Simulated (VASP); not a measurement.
# BePd in VASP: further runs, part 2 of 2

VASP 6.6.1. Earlier steps stand in the parts before.

### Step 4. Single point, r2SCAN (strain -0.080 along x and y, +0.000 along z)

Input file POSCAR:

```
BePd
1.0
    2.5879600000      0.0000000000      0.0000000000
    0.0000000000      2.5879600000      0.0000000000
    0.0000000000      0.0000000000      2.8130000000
Be Pd
1 1
Direct
    0.0000000000      0.0000000000      0.0000000000
    0.5000000000      0.5000000000      0.5000000000
```

Input file INCAR.step1:

```
SYSTEM = BePd
PREC = Accurate ; ENCUT = 520
ISMEAR = 0 ; SIGMA = 0.15
LREAL = .False. ; LASPH = .True.
NELM = 80 ; NBANDS = 13
GGA = PE ; ALGO = Normal
EDIFF = 1E-4 ; LWAVE = .True.
LCHARG = .False.
```

Input file INCAR.step2:

```
SYSTEM = BePd
PREC = Accurate ; ENCUT = 520
EDIFF = 1E-6 ; ISMEAR = 0
SIGMA = 0.15 ; LREAL = .False.
LASPH = .True. ; NELM = 80
ALGO = Normal ; ISIF = 2
LWAVE = .False. ; LCHARG = .False.
METAGGA = R2SCAN ; LMIXTAU = .True.
NBANDS = 13 ; ISTART = 1
```

Input file KPOINTS:

```
Automatic mesh
0
Gamma
  16 16 16
  0 0 0
```

Potentials or basis: VASP PAW PBE potentials, release 64 (Be, Pd).

Launch:

```console
$ cat potpaw_PBE.64/Be/POTCAR potpaw_PBE.64/Pd/POTCAR > POTCAR
$ cp INCAR.step1 INCAR
$ mpirun -np 1 vasp_std > vasp.out
$ cp INCAR.step2 INCAR
$ mpirun -np 1 vasp_std > vasp.out
```

OUTCAR:

```text
SYSTEM = BePd
   PREC = Accurate
   ENCUT = 520
   EDIFF = 1E-6
   ISMEAR = 0
   LREAL = .False.
   LASPH = .True.
   NELM = 80
   ISIF = 2
   METAGGA = R2SCAN
   ISTART = 1

 ion  position               nearest neighbor table
   1  0.000  0.000  0.000-   2 2.31   2 2.31   2 2.31   2 2.31   2 2.31   2 2.31   2 2.31   2 2.31

   2  0.500  0.500  0.500-   1 2.31   1 2.31   1 2.31   1 2.31   1 2.31   1 2.31   1 2.31   1 2.31

  LATTYP: Found a simple tetragonal cell.
 ALAT       =     2.5879600000
 C/A-ratio  =     1.0869565217

  Lattice vectors:

 A1 = (   2.5879600000,   0.0000000000,   0.0000000000)
 A2 = (   0.0000000000,   2.5879600000,   0.0000000000)
 A3 = (   0.0000000000,   0.0000000000,   2.8130000000)

Analysis of symmetry for initial positions (statically):
=====================================================================
 Subroutine PRICEL returns:
 Original cell was already a primitive cell.

 Routine SETGRP: Setting up the symmetry group for a
 simple tetragonal supercell.

 Subroutine GETGRP returns: Found 16 space group operations
 (whereof 16 operations were pure point group operations)
 out of a pool of 16 trial point group operations.

[... 176 lines left out ...]
      5       9.5820      2.00000
      6      10.0458      2.00000
      7      16.7766      0.00000
      8      19.6433      0.00000
      9      19.6433      0.00000
     10      27.8895      0.00000
     11      29.0671      0.00000
     12      32.4712      0.00000
     13      34.6127      0.00000
[... 354 lines left out ...]
  band No.  band energies     occupation
      1       4.3419      2.00000
      2       6.1219      2.00000
      3       6.4037      2.00000
      4       6.9777      2.00000
      5       8.8443      2.00000
      6       9.4843      2.00000
      7      13.2398      0.00000
      8      22.8085      0.00000
      9      23.6825      0.00000
     10      26.8743      0.00000
     11      27.1529      0.00000
     12      28.3487      0.00000
     13      31.8814      0.00000

 [... further k-points ...]

------------------------ aborting loop because EDIFF is reached ----------------------------------------

  FORCE on cell =-STRESS in cart. coord.  units (eV):
  Direction    XX          YY          ZZ          XY          YZ          ZX
  --------------------------------------------------------------------------------------
  -------------------------------------------------------------------------------------
  Total        6.2686300      6.2686300      4.5254348      0.0000000      0.0000000      0.0000000
  in kB      533.0873347    533.0873347    384.8451746      0.0000000      0.0000000      0.0000000
  external PRESSURE =     483.6732814 kB  Pullay stress =       0.0000000 kB

 VOLUME and BASIS-vectors are now :
 -----------------------------------------------------------------------------
  energy-cutoff  :      520.00
  volume of cell :       18.84
      direct lattice vectors                 reciprocal lattice vectors
     2.587960000  0.000000000  0.000000000     0.386404736  0.000000000  0.000000000
     0.000000000  2.587960000  0.000000000     0.000000000  0.386404736  0.000000000
     0.000000000  0.000000000  2.813000000     0.000000000  0.000000000  0.355492357

 POSITION                                       TOTAL-FORCE (eV/Angst)
 -----------------------------------------------------------------------------------
      0.00000      0.00000      0.00000         0.000000      0.000000      0.000000
      1.29398      1.29398      1.40650         0.000000      0.000000      0.000000
 -----------------------------------------------------------------------------------
    total drift:                               -0.000000      0.000000      0.000000

  FREE ENERGIE OF THE ION-ELECTRON SYSTEM (eV)
  ---------------------------------------------------
  free  energy   TOTEN  =       -27.9914984908 eV

  energy  without entropy=      -27.9877659473  energy(sigma->0) =      -27.98963222
```

OUTCAR.step1:

```text
SYSTEM = BePd
   PREC = Accurate
   ENCUT = 520
   ISMEAR = 0
   LREAL = .False.
   LASPH = .True.
[... 608 lines left out ...]
      0.00000      0.00000      0.00000         0.000000      0.000000      0.000000
      1.29398      1.29398      1.40650         0.000000      0.000000      0.000000
 -----------------------------------------------------------------------------------
    total drift:                               -0.000000      0.000000      0.000000

  FREE ENERGIE OF THE ION-ELECTRON SYSTEM (eV)
  ---------------------------------------------------
  free  energy   TOTEN  =        -9.6196680387 eV

  energy  without entropy=       -9.6157147543  energy(sigma->0) =       -9.61769140
```

Wall time 2.6 min (1 thread of Intel Xeon Platinum 8488C (Sapphire Rapids), shared host); peak memory 0.22 GiB.

Results:

* Free energy: -27.9915 eV
* Pressure: 48.4 GPa
* Band gap on the k mesh: zero (bands 6 and 7 overlap by 7.52 eV)

Stress tensor (GPa, compression positive):
```
53.31  0.00  0.00
 0.00 53.31  0.00
 0.00  0.00 38.48
```

Caveat: the cell differs from its parent crystal (strain -0.080 along x and y, +0.000 along z); the stress differs along the axes, from 38 to 53 GPa; the PAW data sets were made with another functional, which shifts forces and pressure a little.

### Step 5. The runs side by side

| cell | gap on the mesh (eV) | pressure (GPa) |
| --- | --- | --- |
| a = 3.038 Å, 2 atoms | none | -25.2 |
| a = 2.588, b = 2.588, c = 2.700 Å, 2 atoms | none | 64.2 |
| a = 2.588, b = 2.588, c = 2.813 Å, 2 atoms | none | 48.4 |

Alike in all rows: task single point; level r2SCAN; potentials or basis VASP PAW PBE potentials, release 64 (Be, Pd); no spin polarisation; k mesh 16 × 16 × 16; cutoff (eV) 520; smearing gaussian 0.15 eV.

Caveats: the PAW data sets were made with another functional, which shifts forces and pressure a little; the cell stands under tension (at least some runs); the stress differs along the axes, from 59 to 67 GPa (at least some runs); the stress differs along the axes, from 38 to 53 GPa (at least some runs).

Total energies depend on the potentials used, so only differences within one code and one set of settings carry meaning.
